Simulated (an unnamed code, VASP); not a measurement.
## Al30Si13O71 (amorphous 46SiO2-54Al2O3 (mol %)): VASP beside the unnamed code

One calculation is typed for both programs; each brings its own data sets. How far apart do they land? Of the first pair: The structure shown is the start of the unnamed-code relaxation below; VASP solves that cell, so the two are compared at the walk's first step.

Method: plane waves, with VASP 6.6.1 beside it; PBE, in the unnamed code.

**1. Starting point**

The cell holds 114 atoms: 13 Si, 30 Al and 71 O. Cell: a = 11.246 Å, b = 11.246 Å, c = 11.246 Å, α = 90.0°, β = 90.0°, γ = 90.0°. As first built, before any earlier steps moved the atoms or strained the cell (in the runner's words): 114 atoms (13 Si, 30 Al, 71 O) placed at random at 2.7 g/cm^3, melted at 5000 K for 10 ps at fixed volume with the Morse and Coulomb pair potential with partial charges (Pedone, Malavasi, Menziani, Cormack and Segre, J. Phys. Chem. B 110, 11780 (2006)). Quenched from 5000 K to 300 K at 50 K/ps and fixed volume, held 5 ps, then minimised at fixed cell.

**2. The unnamed code: relaxation, PBE**

The unnamed code runs on its default PAW (the set named soft_2) files.

The two programs are compared at the cell with which this relaxation starts, whose forces are those of its first step.

Contents of input.yaml:

```yaml
crystal:
  lattice:
    - [11.2458, 0.0, 0.0]
    - [0.0, 11.2458, 0.0]
    - [0.0, 0.0, 11.2458]
  atoms:
    - { symbol: Si, position: [0.76293, 0.57873, 0.28838] }
    - { symbol: Si, position: [0.63271, 0.1603, 0.47264] }
    - { symbol: Si, position: [0.07233, 0.17415, 0.80584] }
    - { symbol: Si, position: [0.79183, 0.97829, 0.08698] }
    - { symbol: Si, position: [0.48822, 0.5004, 0.27459] }
    - { symbol: Si, position: [0.67708, 0.66965, 0.8781] }
    - { symbol: Si, position: [0.1398, 0.91524, 0.89719] }
    - { symbol: Si, position: [0.93045, 0.52493, 0.61128] }
    - { symbol: Si, position: [0.40078, 0.41737, 0.53278] }
    - { symbol: Si, position: [0.07942, 0.32408, 0.04512] }
    - { symbol: Si, position: [0.86826, 0.82659, 0.31939] }
    - { symbol: Si, position: [0.66485, 0.26902, 0.85059] }
    - { symbol: Si, position: [0.69692, 0.23071, 0.11413] }
    - { symbol: Al, position: [0.30021, 0.78598, 0.70758] }
    - { symbol: Al, position: [0.68184, 0.41307, 0.6098] }
    - { symbol: Al, position: [0.50084, 0.8548, 0.5374] }
    - { symbol: Al, position: [0.14959, 0.97177, 0.39563] }
    - { symbol: Al, position: [0.28962, 0.92435, 0.13628] }
    - { symbol: Al, position: [0.18858, 0.6056, 0.52794] }
    - { symbol: Al, position: [0.81529, 0.14298, 0.69922] }
    - { symbol: Al, position: [0.79585, 0.8743, 0.58429] }
    - { symbol: Al, position: [0.31437, 0.56113, 0.84689] }
    - { symbol: Al, position: [0.39062, 0.72814, 0.37394] }
    - { symbol: Al, position: [0.42368, 0.13879, 0.08141] }
    - { symbol: Al, position: [0.86166, 0.51977, 0.02465] }
    - { symbol: Al, position: [0.39842, 0.03376, 0.35796] }
    - { symbol: Al, position: [0.8763, 0.88232, 0.83944] }
    - { symbol: Al, position: [0.44433, 0.67771, 0.08] }
    - { symbol: Al, position: [0.64554, 0.9978, 0.73429] }
    - { symbol: Al, position: [0.01659, 0.25442, 0.55517] }
[... 78 atom lines left out ...]
    - { symbol: O, position: [0.18055, 0.72152, 0.6397] }
    - { symbol: O, position: [0.84971, 0.91443, 0.43913] }
    - { symbol: O, position: [0.1342, 0.25049, 0.44722] }
    - { symbol: O, position: [0.09978, 0.89444, 0.51269] }
    - { symbol: O, position: [0.83791, 0.90456, 0.20477] }
    - { symbol: O, position: [0.61093, 0.64403, 0.7556] }
kpoints:
  mp_grid: { grid: [1, 1, 1] }
hamiltonian:
  xc: pbe
scf:
  occupations: { method: fermi_dirac, width: 0.025 }
output:
  forces: true
relax:
  f_tol: 0.04
  max_steps: 250
  cell: {}
```

Launch:

```console
$ dft run input.yaml --threads 4 --pin off --max-ram 8192MiB --backend cpu --events-out ev --progress --plain --runs-dir out
```

Numbers of over 12 decimals in the logs are rounded to 6 here.

Output:

```text
Engine: dft, aarch64-unknown-linux-gnu
Pseudopotentials: kind: paw
Pseudopotential: Si, paw, valence charge 4, recommended cutoff 420 eV (normal), Si.paw
Pseudopotential: Al, paw, valence charge 3, recommended cutoff 420 eV (normal), Al.paw
Pseudopotential: O, paw, valence charge 6, recommended cutoff 420 eV (normal), O.paw
Functional definition: PBE
  parameter kappa = 0.804
  parameter beta = 0.066725
  exchange = pbe_x(kappa = kappa, mu = beta*pi^2/3)
  correlation = pbe_c(beta = beta)
Crystal: 114 atoms, lattice volume = 1422.234 Å³
Basis set: ecut = 420 eV, 27825 PW (Γ), exchange–correlation on 160×160×160 points (8 copies of the dense FFT grid, shifted against one another)
Bands: 398, of which v1, the nominal top of the filled ones, is band 284 counted from 1 (283 counted from 0)
Symmetry: 1 space group operations
Space group: P1 (ITA 1), of the structure as read, at distance tolerance 1.1e-4 Å
k-points: 1
Non-local potential: Si, projectors of the file, l = 0: 2, l = 1: 2, l = 2: 2
Non-local potential: Al, projectors of the file, l = 0: 2, l = 1: 2, l = 2: 1
Non-local potential: O, projectors of the file, l = 0: 2, l = 1: 2, l = 2: 1
PAW form: soft (Blöchl's): semilocal exchange-correlation on the pseudo side does not see the compensation charge
PAW one-centre angular grid: Si, 110 points (default); XC on 64 Gauss nodes
PAW one-centre angular grid: Al, 110 points (default); XC on 64 Gauss nodes
PAW one-centre angular grid: O, 110 points (default); XC on 64 Gauss nodes
Initial density: superposition of atomic densities (neutral atoms: chi_scale 0, normalization atom), corrected by the library's trained network
Initial wavefunctions: pseudopotential atomic-orbital guess
Functional: x = pbe(κ = 0.804, μ = 0.219515), c = pbe(β = 0.066725)
SCF iter   1: F=—  HF=-64815.851251 eV  |F-HF|=—  |Δ(HF+E_count)|=         —  Δρ=2.36e-3  dr2=1.79e-1  ethr=1.77e-3  ⟨swp⟩=6.0  Hψ=1783  notcnv=0  defer=54
preconditioner: auto → Resta (q_TF=auto, 2.341 Å⁻¹)  ε∞=3.2  [insulator: Δε(μ)=3.540 eV  Ē_g=15.763 eV  σ=0.025 eV  W_gap=1.00  n_scr=304 (ndim 8)  ℏωp=23.5 eV  f_vac=0.111  D(μ)=0.00/eV (n_scr^D=0)  ε∞_Penn≈3.2]
SCF iter   2: F=—  HF=-64815.826783 eV  |F-HF|=—  |Δ(HF+E_count)|=   2.45e-2  Δρ=1.36e-3  dr2=4.72e-2  ethr=3.16e-5  ⟨swp⟩=3.0  Hψ=712  notcnv=0  defer=108
SCF iter   3: F=—  HF=-64815.822557 eV  |F-HF|=—  |Δ(HF+E_count)|=   4.23e-3  Δρ=7.30e-4  dr2=1.21e-2  ethr=8.31e-6  ⟨swp⟩=2.0  Hψ=544  notcnv=0  defer=108
SCF iter   4: F=—  HF=-64815.820282 eV  |F-HF|=—  |Δ(HF+E_count)|=   2.28e-3  Δρ=2.25e-4  dr2=9.47e-4  ethr=2.14e-6  ⟨swp⟩=2.0  Hψ=490  notcnv=0  defer=108
SCF iter   5: F=—  HF=-64815.820314 eV  |F-HF|=—  |Δ(HF+E_count)|=   3.19e-5  Δρ=1.24e-4  dr2=1.82e-4  ethr=1.67e-7  ⟨swp⟩=2.0  Hψ=553  notcnv=0  defer=108
SCF iter   6: F=—  HF=-64815.820289 eV  |F-HF|=—  |Δ(HF+E_count)|=   2.50e-5  Δρ=5.53e-5  dr2=3.78e-5  ethr=3.20e-8  ⟨swp⟩=2.0  Hψ=574  notcnv=0  defer=108
SCF iter   7: F=—  HF=-64815.817907 eV  |F-HF|=—  |Δ(HF+E_count)|=   2.38e-3  Δρ=1.55e-5  dr2=3.70e-6  ethr=6.65e-9  ⟨swp⟩=3.0  Hψ=681  notcnv=0  defer=108
SCF iter   8: F=—  HF=-64815.817909 eV  |F-HF|=—  |Δ(HF+E_count)|=   2.52e-6  Δρ=9.37e-6  dr2=9.77e-7  ethr=6.52e-10  ⟨swp⟩=2.0  Hψ=574  notcnv=0  defer=108
SCF iter   9: F=-64815.817909 eV  HF=-64815.817909 eV  |F-HF|=1.15e-8  |Δ(HF+E_count)|=   6.78e-8  Δρ=2.70e-6  dr2=9.02e-8  ethr=1.76e-11  ⟨swp⟩=3.0  Hψ=1293  notcnv=0
SCF 1 converged in 9 iterations: F = -64815.817909 eV  dr2 = 9.02e-8
  greatest PAW one-centre occupation: 0.866 electrons in one spin orbital (limit 2), on the O atom at site 104 (counted from 0), in its partial waves of l = 0
relax step   1: F+E_penalty+E_count = -64815.81790944 eV  Δ(F+E_penalty+E_count) = +0.000e0 eV  max|allowed force component| = 1.641e0 eV/Å  Δτ_max = 0.0000 Å  P = +4.516 GPa  Ω = 1422.234 Å³  (9 SCF iters, dr2 threshold 1.00e-7 eV, accepted)
Crystal: 114 atoms, lattice volume = 1432.876 Å³
Basis set: ecut = 420 eV, 27989 PW (Γ), exchange–correlation on 160×160×160 points (8 copies of the dense FFT grid, shifted against one another)
Initial density: handed on by an earlier stage of this run
Initial wavefunctions: those handed on with the density
iter 1 solved again at ethr=5.50e-5 eV; its pass at ethr=3.10e-3 eV (dr2=3.12e-1 eV) is discarded
SCF iter   1: F=—  HF=-64817.455643 eV  |F-HF|=—  |Δ(HF+E_count)|=         —  Δρ=4.86e-3  dr2=3.15e-1  ethr=5.50e-5  ⟨swp⟩=9.0  Hψ=1891  notcnv=0
preconditioner: auto → Resta (q_TF=auto, 2.338 Å⁻¹)  ε∞=3.2  [insulator: Δε(μ)=3.309 eV  Ē_g=15.664 eV  σ=0.025 eV  W_gap=1.00  n_scr=304 (ndim 8)  ℏωp=23.4 eV  f_vac=0.114  D(μ)=0.00/eV (n_scr^D=0)  ε∞_Penn≈3.2]
SCF iter   2: F=—  HF=-64817.376662 eV  |F-HF|=—  |Δ(HF+E_count)|=   7.90e-2  Δρ=2.32e-3  dr2=7.13e-2  ethr=5.50e-5  ⟨swp⟩=7.0  Hψ=810  notcnv=0
[...]
- { symbol: Si, position: [0.928687, 0.523440, 0.610353] }
    - { symbol: Si, position: [0.395434, 0.418584, 0.527527] }
    - { symbol: Si, position: [0.076597, 0.327434, 0.043712] }
    - { symbol: Si, position: [0.863500, 0.822326, 0.315291] }
    - { symbol: Si, position: [0.662960, 0.262083, 0.846971] }
    - { symbol: Si, position: [0.704870, 0.224687, 0.107930] }
    - { symbol: Al, position: [0.294313, 0.785846, 0.708660] }
    - { symbol: Al, position: [0.682442, 0.406462, 0.607028] }
    - { symbol: Al, position: [0.497252, 0.856233, 0.543114] }
    - { symbol: Al, position: [0.148864, 0.973337, 0.395631] }
    - { symbol: Al, position: [0.293501, 0.932396, 0.125247] }
    - { symbol: Al, position: [0.184764, 0.602610, 0.527663] }
    - { symbol: Al, position: [0.811794, 0.150228, 0.699236] }
    - { symbol: Al, position: [0.796867, 0.877233, 0.583263] }
    - { symbol: Al, position: [0.313437, 0.559777, 0.848862] }
    - { symbol: Al, position: [0.394461, 0.726558, 0.375161] }
    - { symbol: Al, position: [0.429331, 0.138850, 0.082808] }
    - { symbol: Al, position: [0.857906, 0.517510, 0.028317] }
    - { symbol: Al, position: [0.402570, 0.033261, 0.362051] }
    - { symbol: Al, position: [0.872828, 0.876953, 0.835673] }
    - { symbol: Al, position: [0.447431, 0.679555, 0.080148] }
    - { symbol: Al, position: [0.643722, 0.998503, 0.730178] }
    - { symbol: Al, position: [0.014410, 0.257462, 0.549066] }
    - { symbol: Al, position: [0.529893, 0.890267, 0.988332] }
    - { symbol: Al, position: [0.034808, 0.768610, 0.572052] }
    - { symbol: Al, position: [0.797385, 0.336871, 0.349573] }
    - { symbol: Al, position: [0.378637, 0.263334, 0.843106] }
    - { symbol: Al, position: [0.504678, 0.616430, 0.652396] }
    - { symbol: Al, position: [0.144660, 0.747455, 0.278572] }
    - { symbol: Al, position: [0.133040, 0.583695, 0.041584] }
    - { symbol: Al, position: [0.383042, 0.994191, 0.813185] }
    - { symbol: Al, position: [0.065783, 0.214935, 0.307666] }
    - { symbol: Al, position: [0.348420, 0.412135, 0.033524] }
    - { symbol: Al, position: [0.247977, 0.189520, 0.552123] }
    - { symbol: Al, position: [0.026907, 0.660272, 0.849924] }
    - { symbol: Al, position: [0.885791, 0.081707, 0.410127] }
    - { symbol: O, position: [0.773406, 0.765994, 0.863859] }
    - { symbol: O, position: [0.652361, 0.940295, 0.063563] }
    - { symbol: O, position: [0.401447, 0.014277, 0.984105] }
    - { symbol: O, position: [-0.00338797, 0.771287, 0.315122] }
    - { symbol: O, position: [0.095381, 0.039241, 0.833020] }
    - { symbol: O, position: [0.689930, 0.122112, 0.825295] }
    - { symbol: O, position: [0.878073, 0.958418, 0.968775] }
    - { symbol: O, position: [0.738630, 0.110377, 0.371774] }
    - { symbol: O, position: [0.033562, 0.062459, 0.339017] }
    - { symbol: O, position: [0.770353, 0.714811, 0.350841] }
    - { symbol: O, position: [0.186188, 0.669281, 0.154828] }
    - { symbol: O, position: [0.681676, 0.304435, 0.475534] }
    - { symbol: O, position: [0.474077, 0.700137, 0.517513] }
    - { symbol: O, position: [0.454822, 0.428591, 0.152993] }
    - { symbol: O, position: [0.387671, 0.896977, 0.648569] }
    - { symbol: O, position: [0.638572, 0.882771, 0.599491] }
    - { symbol: O, position: [0.369232, 0.286038, 0.561766] }
    - { symbol: O, position: [0.799927, 0.117748, 0.117003] }
    - { symbol: O, position: [0.442075, 0.880178, 0.392408] }
    - { symbol: O, position: [0.570325, 0.720316, 0.979264] }
    - { symbol: O, position: [0.325122, 0.409018, 0.851054] }
    - { symbol: O, position: [0.114868, 0.258174, 0.916980] }
    - { symbol: O, position: [0.533274, 0.933213, 0.826275] }
    - { symbol: O, position: [0.272014, 0.062664, 0.453664] }
[...]
- { symbol: O, position: [0.286753, 0.501391, 0.572552] }
    - { symbol: O, position: [0.927495, 0.194977, 0.793279] }
    - { symbol: O, position: [0.171769, 0.716161, 0.642483] }
    - { symbol: O, position: [0.848800, 0.917811, 0.435068] }
    - { symbol: O, position: [0.142677, 0.252877, 0.445597] }
    - { symbol: O, position: [0.098092, 0.891247, 0.512235] }
    - { symbol: O, position: [0.836851, 0.901842, 0.200269] }
    - { symbol: O, position: [0.614445, 0.634899, 0.753909] }
```

Run time: 2.9 min. Hardware: 4 threads of Arm Neoverse V2, shared host; peak memory 1.9 GiB.

Reading the cycles: dr2 is the Hartree energy of the density residual (eV), the measure of convergence; HF is the Harris–Foulkes estimate of the energy, which meets the free energy F at convergence.

**3. VASP: single point, PBE, start cell, pair 1**

The same cell, functional, mesh and smearing now go to VASP, with its own data sets.

Lines of VASP's logs that name or quote its potential files are left out.

Contents of INCAR:

```
SYSTEM = Al30Si13O71
PREC = Accurate
ENCUT = 520
EDIFF = 1E-06
NELM = 120
ISMEAR = -1
SIGMA = 0.025
LREAL = Auto
ALGO = Normal
GGA = PE
NBANDS = 368
LORBIT = 11
LWAVE = .FALSE.
LCHARG = .FALSE.
ISIF = 2
LASPH = .TRUE.
GGA_COMPAT = .FALSE.
EFERMI = MIDGAP
NCORE = 4
```

Contents of POSCAR:

```
Al30Si13O71
1.0
   11.2458000000      0.0000000000      0.0000000000
    0.0000000000     11.2458000000      0.0000000000
    0.0000000000      0.0000000000     11.2458000000
Si Al O
13 30 71
Direct
    0.7629337175      0.5787316154      0.2883832186
    0.6327073218      0.1602998453      0.4726386740
    0.0723292251      0.1741539063      0.8058386242
    0.7918333956      0.9782941187      0.0869835850
    0.4882178235      0.5004001494      0.2745914030
    0.6770794430      0.6696544488      0.8780967117
    0.1398033043      0.9152394672      0.8971882836
    0.9304540362      0.5249337530      0.6112770990
    0.4007807359      0.4173735973      0.5327766811
    0.0794163154      0.3240765441      0.0451190667
    0.8682619289      0.8265930392      0.3193903502
    0.6648526561      0.2690159882      0.8505931103
    0.6969179605      0.2307083533      0.1141314980
    0.3002098561      0.7859823223      0.7075797187
    0.6818367746      0.4130697683      0.6098009924
    0.5008358676      0.8547991250      0.5374006296
    0.1495936261      0.9717672375      0.3956321471
    0.2896192356      0.9243539810      0.1362819897
    0.1885770688      0.6056038699      0.5279393196
    0.8152910420      0.1429778228      0.6992210425
    0.7958526739      0.8742997386      0.5842892458
    0.3143662523      0.5611339344      0.8468939515
    0.3906169414      0.7281385050      0.3739440502
    0.4236781732      0.1387895926      0.0814081702
    0.8616639101      0.5197673798      0.0246492024
    0.3984243006      0.0337637162      0.3579558591
    0.8763004855      0.8823205108      0.8394422807
    0.4443258817      0.6777107898      0.0800032012
    0.6455387789      0.9978036245      0.7342919134
    0.0165928613      0.2544238738      0.5551672624
[... 78 atom lines left out ...]
    0.1805474044      0.7215227018      0.6396965978
    0.8497127817      0.9144302762      0.4391328318
    0.1342012129      0.2504935176      0.4472158495
    0.0997794732      0.8944405912      0.5126891817
    0.8379128208      0.9045599246      0.2047697807
    0.6109303029      0.6440271035      0.7555976453
```

Contents of KPOINTS:

```
Automatic mesh
0
Gamma
1 1 1
0 0 0
```

The projector-augmented-wave data sets are Si, Al and O (PBE family, release 64).

Launch:

```console
$ mpirun -np 16 vasp_gam
```

Output:

```text
[banner, memory and clock lines left out]
running   16 mpi-ranks, on    1 nodes
[...]
LDA part: xc-table for (Slater+PW92), standard interpolation
 POSCAR, INCAR and KPOINTS ok, starting setup
[...]
entering main loop
       N       E                     dE             d eps       ncg     rms          rms(c)
DAV:   1     0.487939478685E+04    0.48794E+04   -0.33433E+05   760   0.151E+03
DAV:   2    -0.546853938126E+03   -0.54262E+04   -0.52466E+04   904   0.363E+02
DAV:   3    -0.972555997838E+03   -0.42570E+03   -0.42273E+03   880   0.107E+02
DAV:   4    -0.980592267281E+03   -0.80363E+01   -0.80074E+01   872   0.161E+01
[...]
DAV:  18    -0.850064297967E+03    0.39516E-05   -0.98687E-05   864   0.245E-02    0.113E-02
DAV:  19    -0.850064297980E+03   -0.12609E-07   -0.13955E-05   896   0.977E-03    0.773E-03
DAV:  20    -0.850064298222E+03   -0.24165E-06   -0.37232E-06   728   0.527E-03
   1 F= -.85006430E+03 E0= -.85006430E+03  d E =0.000000E+00
```

Parts of OUTCAR (step 3):

```text
  Total       44.3526822     53.0271735     23.9163739     -9.3139349     -3.5694415      6.6648393
  in kB       49.9642537     59.7362553     26.9423113    -10.4923487     -4.0210529      7.5080853
  external PRESSURE =      45.5476067 kB  Pullay stress =       0.0000000 kB

  FREE ENERGIE OF THE ION-ELECTRON SYSTEM (eV)
  ---------------------------------------------------
  free  energy   TOTEN  =      -850.0642982216 eV

  energy  without entropy=     -850.0642982216  energy(sigma->0) =     -850.06429822

[... 3 further parts left out ...]
[key lines of the parts left out:]
E-fermi :   4.4548
```

The run ends at a pressure of 4.55 GPa, with forces up to 1.9 eV/Å.

**4. Differences**

Known differences besides the potentials themselves: the cutoff is 420 eV in the unnamed code and 520 eV in VASP (PREC = Accurate, projectors in real space). Total energies have different zeros and are not compared.

Forces on 10 of the 114 atoms, those with the largest forces and the largest differences (eV/Å; atoms numbered as in POSCAR):

| atom | unnamed code x, y, z | VASP x, y, z |
| --- | --- | --- |
| Si1 | 0.229, -0.010, -0.790 | 0.169, 0.037, -0.772 |
| Si2 | 1.586, -0.053, 0.582 | 1.539, -0.019, 0.582 |
| Si13 | -1.090, -1.330, -0.754 | -1.069, -1.309, -0.768 |
| O74 | -0.469, 0.067, 1.025 | -0.436, 0.070, 1.093 |
| O77 | -0.968, 0.738, -1.210 | -0.980, 0.758, -1.229 |
| O81 | -0.994, 0.132, -0.140 | -1.064, 0.192, -0.150 |
| O87 | -0.744, -0.574, 1.421 | -0.749, -0.594, 1.449 |
| O92 | -1.641, -0.013, -0.422 | -1.686, -0.033, -0.438 |
| O94 | 1.298, 1.265, 0.601 | 1.305, 1.258, 0.628 |
| O105 | 0.739, -0.047, 1.431 | 0.766, -0.080, 1.478 |

The forces differ by 20 meV/Å r.m.s., which is 3.6 % of the r.m.s. force of 0.548 eV/Å (both taken over all components).

**5. The unnamed code: relaxation, PBE**

This run makes the geometry at which the two programs are then compared. The cell compared in this pair holds 1426.04 Å³, against 1422.23 Å³ for the pair before.

The structure compared here is the end of the unnamed-code relaxation.

This is the run of step 2 again, met here at its other cell.

(Part 1 of 2 ends here.)

[Lines on the potential files, build, host, timing and source positions are cut from VASP's logs without a mark.]

[Logs are printed without paths, hosts, clocks, repeated set-up lines and the standing remarks that a program may print on its own settings, such as how far it seeks lower states.]

[Hosts, paths, dates, database ids (printed as entryN), source tags and the programs' standing remarks are cut or masked in the printed files.]

[VASP runs that did not converge can be left out without a line of their own.]
